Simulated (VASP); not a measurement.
# Lattice of CaHCl across functionals and dispersion corrections

How close do the usual functionals, with and without dispersion, come to the cell of CaHCl? The levels: PBEsol, LDA, PBE, r2SCAN and PBEsol + D3(BJ). LASPH is on for some levels and off for others; the table marks which. The start is a cell from a database of measured crystal structures.

Method: PBEsol; plane waves and PAW (Ca_sv, H, Cl), in the first sound run; inputs show where later runs differ, in VASP 6.6.1.

### 1. Starting point

Before any relaxation, the start is as follows. The structure is tetragonal, space group P4/nmm (No. 129). The conventional cell has a = 3.844 Å, b = 3.844 Å, c = 6.837 Å, α = 90.00°, β = 90.00°, γ = 90.00°. Nearest to Ca lie 4 H at 2.34 Å and 5 Cl at 2.92 to 3.11 Å. H has 4 Ca at 2.34 Å nearest. Nearest to Cl lie 5 Ca at 2.92 to 3.11 Å and 4 H at 3.07 Å. Farther neighbours and most contacts between anions are not listed.

Coordinates:

```cif
data_structure
_symmetry_space_group_name_H-M 'P 1'
_symmetry_Int_Tables_number 1
_cell_length_a 3.8440
_cell_length_b 3.8440
_cell_length_c 6.8370
_cell_angle_alpha 90.000
_cell_angle_beta 90.000
_cell_angle_gamma 90.000
_cell_volume 101.03
loop_
_atom_site_label
_atom_site_type_symbol
_atom_site_fract_x
_atom_site_fract_y
_atom_site_fract_z
_atom_site_occupancy
Ca1 Ca 0.50000 0.00000 0.19490 1
Ca2 Ca 0.00000 0.50000 0.80510 1
H3 H 0.00000 0.00000 0.00000 1
H4 H 0.50000 0.50000 0.00000 1
Cl5 Cl 0.50000 0.00000 0.64950 1
Cl6 Cl 0.00000 0.50000 0.35050 1
```

### 2. Relaxation with PBEsol

The start need not lie at this functional's minimum. ISIF = 3 frees volume, shape and positions, and EDIFFG sets the threshold on forces and stress at which the search stops. PBEsol restores the gradient expansion of exchange and is tuned for the cells of solids.

The input, INCAR:

```
SYSTEM = CaHCl
PREC = Accurate
ENCUT = 520
EDIFF = 1E-06
NELM = 100
ISMEAR = -1
SIGMA = 0.05
LREAL = .FALSE.
ALGO = Normal
GGA = PS
NBANDS = 24
LORBIT = 11
LWAVE = .FALSE.
LCHARG = .FALSE.
KPAR = 2
IBRION = 2
NSW = 60
ISIF = 3
EDIFFG = -0.01
```

The input, POSCAR:

```
CaHCl
1.0
    3.8440000000      0.0000000000      0.0000000000
    0.0000000000      3.8440000000      0.0000000000
    0.0000000000      0.0000000000      6.8370000000
Ca H Cl
2 2 2
Direct
    0.5000000000      0.0000000000      0.1949000000
    0.0000000000      0.5000000000      0.8051000000
    0.0000000000      0.0000000000      0.0000000000
    0.5000000000      0.5000000000      0.0000000000
    0.5000000000      0.0000000000      0.6495000000
    0.0000000000      0.5000000000      0.3505000000
```

The input, KPOINTS:

```
Automatic mesh
0
Gamma
5 5 3
0 0 0
```

The projector-augmented-wave data sets are Ca_sv, H and Cl (PBE family, release 64).

Run with:

```bash
mpirun -np 2 vasp_std
```

What it wrote:

```text
[banner, memory and clock lines left out]
running    2 mpi-ranks, on    1 nodes
 distrk:  each k-point on    1 cores,    2 groups
 distr:  one band on    1 cores,    1 groups

 POSCAR found type information on POSCAR CaH Cl
 POSCAR found :  3 types and       6 ions
|                                                                             |
|               ----> ADVICE to this user running VASP <----                  |
|                                                                             |
|     You enforced a specific xc type in the INCAR file but a different       |
|     [... a line on the potential file left out ...]
|     I HOPE YOU KNOW WHAT YOU ARE DOING!                                     |
|                                                                             |

 LDA part: xc-table for (Slater+PW92), standard interpolation
 POSCAR, INCAR and KPOINTS ok, starting setup
 FFT: planning ... GRIDC
 FFT: planning ... GRID_SOFT
 FFT: planning ... GRID
 WAVECAR not read
 entering main loop
       N       E                     dE             d eps       ncg     rms          rms(c)
DAV:   1     0.313263716840E+03    0.31326E+03   -0.17616E+04   576   0.140E+03
DAV:   2     0.142861168164E+00   -0.31312E+03   -0.30392E+03   680   0.377E+02
DAV:   3    -0.239823111118E+02   -0.24125E+02   -0.24056E+02   912   0.908E+01
DAV:   4    -0.250385465592E+02   -0.10562E+01   -0.10549E+01   952   0.174E+01
DAV:   5    -0.250742965853E+02   -0.35750E-01   -0.35749E-01   840   0.201E+00    0.755E+00
DAV:   6    -0.243149190814E+02    0.75938E+00   -0.94383E-01   704   0.563E+00    0.431E+00
DAV:   7    -0.240832905498E+02    0.23163E+00   -0.14505E+00   704   0.615E+00    0.102E+00
DAV:   8    -0.240940065912E+02   -0.10716E-01   -0.15786E-01   768   0.236E+00    0.473E-01
DAV:   9    -0.240937001739E+02    0.30642E-03   -0.13150E-02   736   0.676E-01    0.233E-01
DAV:  10    -0.240940223635E+02   -0.32219E-03   -0.35863E-03   800   0.355E-01    0.713E-02
DAV:  11    -0.240939626643E+02    0.59699E-04   -0.62657E-04   824   0.145E-01    0.513E-02
DAV:  12    -0.240939861453E+02   -0.23481E-04   -0.17409E-04   768   0.571E-02    0.345E-02
DAV:  13    -0.240939842875E+02    0.18579E-05   -0.98150E-05   608   0.439E-02    0.115E-02
DAV:  14    -0.240939817982E+02    0.24893E-05   -0.12454E-05   664   0.175E-02    0.233E-03
DAV:  15    -0.240939817348E+02    0.63406E-07   -0.11742E-06   504   0.564E-03
   1 F= -.24093982E+02 E0= -.24093982E+02  d E =-.240940E+02
 curvature:   0.00 expect dE= 0.000E+00 dE for cont linesearch  0.000E+00
 trial: gam= 0.00000 g(F)=  0.866E-03 g(S)=  0.487E-01 ort = 0.000E+00 (trialstep = 0.100E+01)
 search vector abs. value=  0.496E-01
 bond charge predicted
       N       E                     dE             d eps       ncg     rms          rms(c)
DAV:   1    -0.243730681126E+02   -0.27909E+00   -0.69490E+00   616   0.206E+01    0.305E+00
DAV:   2    -0.241757422074E+02    0.19733E+00   -0.55969E-01   728   0.525E+00    0.138E+00
DAV:   3    -0.241237779056E+02    0.51964E-01   -0.19032E-01   864   0.296E+00    0.525E-01
DAV:   4    -0.241250622382E+02   -0.12843E-02   -0.18128E-02   984   0.608E-01    0.205E-01
DAV:   5    -0.241260863489E+02   -0.10241E-02   -0.46815E-03  1064   0.286E-01    0.119E-01
DAV:   6    -0.241264263483E+02   -0.34000E-03   -0.60670E-04   808   0.158E-01    0.241E-02
DAV:   7    -0.241264561156E+02   -0.29767E-04   -0.11697E-04  1064   0.524E-02    0.997E-03
DAV:   8    -0.241264553007E+02    0.81490E-06   -0.32709E-06   664   0.129E-02
   2 F= -.24126455E+02 E0= -.24126455E+02  d E =-.324736E-01
[...]
3 F= -.24129332E+02 E0= -.24129332E+02  d E =-.353499E-01
[...]
4 F= -.24129334E+02 E0= -.24129334E+02  d E =-.353520E-01
[...]
5 F= -.24129439E+02 E0= -.24129439E+02  d E =-.105497E-03
[...]
6 F= -.24129590E+02 E0= -.24129590E+02  d E =-.256524E-03
[...]
7 F= -.24129592E+02 E0= -.24129592E+02  d E =-.258032E-03
 curvature:  -2.32 expect dE=-0.571E-04 dE for cont linesearch -0.160E-06
 trial: gam= 0.14372 g(F)=  0.128E-04 g(S)=  0.117E-04 ort = 0.276E-05 (trialstep = 0.180E+01)
 search vector abs. value=  0.277E-04
 bond charge predicted
       N       E                     dE             d eps       ncg     rms          rms(c)
DAV:   1    -0.241297834522E+02   -0.19140E-03   -0.11567E-02   576   0.861E-01    0.865E-02
DAV:   2    -0.241296561852E+02    0.12727E-03   -0.67664E-04   752   0.200E-01    0.395E-02
DAV:   3    -0.241296168697E+02    0.39315E-04   -0.14399E-04   872   0.823E-02    0.138E-02
DAV:   4    -0.241296161406E+02    0.72915E-06   -0.15708E-05   936   0.171E-02    0.664E-03
DAV:   5    -0.241296154920E+02    0.64854E-06   -0.19044E-06   656   0.615E-03
   8 F= -.24129615E+02 E0= -.24129615E+02  d E =-.237096E-04
 trial-energy change:   -0.000024  1 .order   -0.000027   -0.000045   -0.000009
 step:   2.2561(harm=  2.2561)  dis= 0.00134  next Energy=   -24.129620 (dE=-0.282E-04)
 reached required accuracy - stopping structural energy minimisation
```

Wall time 83 s (2 MPI ranks of Intel Xeon Platinum 8175M at 2.50GHz (Skylake/Cascade Lake), shared host); peak memory 0.44 GiB.

The logs omit lines about the potential files and the build; timing stands in the text.

Parts of OUTCAR (step 2):

```text
ion  position               nearest neighbor table
   1  0.500  0.000  0.195-   6 2.92   6 2.92   6 2.92   6 2.92
   2  0.000  0.500  0.805-   5 2.92   5 2.92   5 2.92   5 2.92
   3  0.000  0.000  0.000-
   4  0.500  0.500  0.000-
   5  0.500  0.000  0.650-   2 2.92   2 2.92   2 2.92   2 2.92
   6  0.000  0.500  0.350-   1 2.92   1 2.92   1 2.92   1 2.92

  LATTYP: Found a simple tetragonal cell.
 ALAT       =     3.8440000000
 C/A-ratio  =     1.7786160250

 Subroutine GETGRP returns: Found 16 space group operations
 (whereof  8 operations were pure point group operations)

The static configuration has the point symmetry D_2d.
 The point group associated with its full space group is D_4h.

 Found     12 irreducible k-points:

   k-points           NKPTS =     12   k-points in BZ     NKDIM =     12   number of bands    NBANDS=     24

   dimension x,y,z NGX =    30 NGY =   30 NGZ =   54
   dimension x,y,z NGXF=    60 NGYF=   60 NGZF=  108

   ENCUT  =  520.0 eV  38.22 Ry    6.18 a.u.   7.15  7.15 12.71*2*pi/ulx,y,z

   NELECT =      36.0000    total number of electrons

 k-points in reciprocal lattice and weights: Automatic mesh
   0.00000000  0.00000000  0.00000000       0.013
   0.20000000  0.00000000  0.00000000       0.053
   0.40000000  0.00000000  0.00000000       0.053
   0.20000000  0.20000000  0.00000000       0.053
   0.40000000  0.20000000  0.00000000       0.107
   0.40000000  0.40000000  0.00000000       0.053
   0.00000000  0.00000000  0.33333333       0.027
   0.20000000  0.00000000  0.33333333       0.107
   0.40000000  0.00000000  0.33333333       0.107
   0.20000000  0.20000000  0.33333333       0.107
   0.40000000  0.20000000  0.33333333       0.213
   0.40000000  0.40000000  0.33333333       0.107

 average (electrostatic) potential at core
       1 -45.2732       2 -45.2732       3 -30.5159       4 -30.5159       5 -92.5582
       6 -92.5582

 E-fermi :   3.2805

 k-point     1 :       0.0000    0.0000    0.0000
  band No.  band energies     occupation
    ...
     14      -0.0748      2.00000
     15       0.5495      2.00000
     16       0.5495      2.00000
     17       0.5747      2.00000
     18       2.0484      2.00000
     19       6.1452      0.00000
     20       6.9000      0.00000
     21       7.4618      0.00000
     22       7.4618      0.00000
     23       8.1983      0.00000
    ...

 k-point     2 :       0.2000    0.0000    0.0000
  band No.  band energies     occupation
    ...
     14      -0.3613      2.00000
     15       0.2618      2.00000
     16       0.3956      2.00000
     17       1.2782      2.00000
     18       1.9981      2.00000
     19       6.5831      0.00000
     20       6.6503      0.00000
     21       7.0834      0.00000
     22       7.1676      0.00000
     23       8.2431      0.00000
    ...

 k-point     3 :       0.4000    0.0000    0.0000
  band No.  band energies     occupation
    ...
     14      -0.2013      2.00000
     15      -0.1188      2.00000
     16       0.0744      2.00000
     17       1.6592      2.00000
     18       1.8284      2.00000
     19       6.7309      0.00000
     20       7.0531      0.00000
     21       7.2291      0.00000
     22       7.5259      0.00000
     23       7.9591      0.00000
    ...

  Total       -0.0174905     -0.0174905      0.0132435      0.0000000      0.0000000      0.0000000
  in kB       -0.2906775     -0.2906775      0.2200951      0.0000000      0.0000000      0.0000000
  external PRESSURE =      -0.1204200 kB  Pullay stress =       0.0000000 kB

  energy-cutoff  :      520.00
  volume of cell :       96.41
      direct lattice vectors                 reciprocal lattice vectors
     3.781765723  0.000000000 -0.000000000     0.264426745  0.000000000 -0.000000000
     0.000000000  3.781765723  0.000000000     0.000000000  0.264426745  0.000000000
     0.000000000  0.000000000  6.740821986     0.000000000  0.000000000  0.148349860

 POSITION                                       TOTAL-FORCE (eV/Angst)
 -----------------------------------------------------------------------------------
      1.89088      3.78177      1.30824        -0.000000      0.000000     -0.005440
      3.78177      1.89088      5.43258         0.000000     -0.000000      0.005440
      3.78177      3.78177      6.74082         0.000000     -0.000000      0.000000
      1.89088      1.89088      6.74082        -0.000000      0.000000      0.000000
      1.89088      3.78177      4.39138         0.000000     -0.000000      0.000223
      0.00000      1.89088      2.34944        -0.000000     -0.000000     -0.000223
 -----------------------------------------------------------------------------------
    total drift:                                0.000000     -0.000000      0.000000

  FREE ENERGIE OF THE ION-ELECTRON SYSTEM (eV)
  ---------------------------------------------------
  free  energy   TOTEN  =       -24.1296154920 eV

  energy  without entropy=      -24.1296154920  energy(sigma->0) =      -24.12961549

 reached required accuracy - stopping structural energy minimisation

 total charge
# of ion       s       p       d       tot
------------------------------------------
    1        2.028   5.851   0.249   8.128
    2        2.028   5.851   0.249   8.128
    3        0.539   0.002   0.000   0.541
    4        0.539   0.002   0.000   0.541
    5        1.584   3.547   0.000   5.131
    6        1.584   3.547   0.000   5.131
--------------------------------------------------
tot          8.302  18.800   0.498  27.600

[... 3 further parts left out ...]
```

The gap is read on the k-mesh alone, so it is an upper bound where the band edges lie off the mesh. The PAW data sets were made with PBE, which is usual practice but a small mismatch for other functionals. The run keeps the 16 symmetry operations of its start, so it cannot find a distortion of lower symmetry.

Step by step:

```tsv
step	energy less that of the first step (eV)	largest force (eV/Å)	pressure (GPa)	volume (Å³)
1	0.0000	0.0832	-2.25	101.03
2	-0.0325	0.0477	-0.67	97.61
3	-0.0354	0.0331	-0.02	96.36
4	-0.0354	0.0321	0.03	96.27
5	-0.0355	0.0242	0.04	96.28
6	-0.0356	0.0111	0.02	96.31
7	-0.0356	0.0114	0.03	96.32
8	-0.0356	0.0054	-0.01	96.41
```

```tsv
conventional cell, symmetrised	before	after	change
a (Å)	3.844	3.782	-1.6 %
b (Å)	3.844	3.782	-1.6 %
c (Å)	6.837	6.741	-1.4 %
volume (Å³/atom)	16.84	16.07	-4.6 %
```

The atoms that moved most (Å, as changes of fractional coordinates times the final cell):

```tsv
atom	dx	dy	dz	length
Cl5	0.000	0.000	0.013	0.013
Cl6	0.000	0.000	-0.013	0.013
Ca1	0.000	0.000	-0.006	0.006
Ca2	0.000	0.000	0.006	0.006
```

Final coordinates:

```cif
data_structure
_symmetry_space_group_name_H-M 'P 1'
_symmetry_Int_Tables_number 1
_cell_length_a 3.7818
_cell_length_b 3.7818
_cell_length_c 6.7408
_cell_angle_alpha 90.000
_cell_angle_beta 90.000
_cell_angle_gamma 90.000
_cell_volume 96.41
loop_
_atom_site_label
_atom_site_type_symbol
_atom_site_fract_x
_atom_site_fract_y
_atom_site_fract_z
_atom_site_occupancy
Ca1 Ca 0.50000 0.00000 0.19408 1
Ca2 Ca 0.00000 0.50000 0.80592 1
H3 H 0.00000 0.00000 0.00000 1
H4 H 0.50000 0.50000 0.00000 1
Cl5 Cl 0.50000 0.00000 0.65146 1
Cl6 Cl 0.00000 0.50000 0.34854 1
```

A gap read on the k-mesh alone can miss the band edges.

Numbers from this step:

| Property | Result |
| --- | --- |
| electrons | 36 |
| bands | 24 |
| irreducible k points | 12 |
| symmetry operations | 16 |
| free energy (TOTEN) | -24.13 eV |
| Fermi energy | 3.280 eV |
| pressure | -0.01204 GPa |
| metallic | no |
| valence top at k | 0, 0, 0.3333 |
| conduction bottom at k | 0, 0, 0.3333 |
| least direct gap at k | 0, 0, 0.3333 |
| SCF cycles over all ionic steps | 56 |
| gap on the k-mesh | 3.726 eV |
| least direct gap on the k-mesh | 3.726 eV |

It ends with a largest force of 0.005 eV/Å and a pressure of -0.01 GPa. The volume lies -4.6 % from that of the database's start, which holds the thermal and zero-point expansion of its experiment. The conventional cell has a = 3.782 and c = 6.741 Å.

(Part 1 of 3 ends here.)

[Lines on the potential files, build, host, timing and source positions are cut from VASP's logs without a mark.]

[Logs are printed without paths, hosts, clocks, repeated set-up lines and the standing remarks that a program may print on its own settings, such as how far it seeks lower states.]

[Hosts, paths, dates, database ids (printed as entryN), source tags and the programs' standing remarks are cut or masked in the printed files.]

[A measured line is paired with the nearest computed mode of its activity, which favours agreement.]

[In band tables of VASP the shares of atoms and orbitals are scaled to a sum of 1 inside the atoms' spheres.]
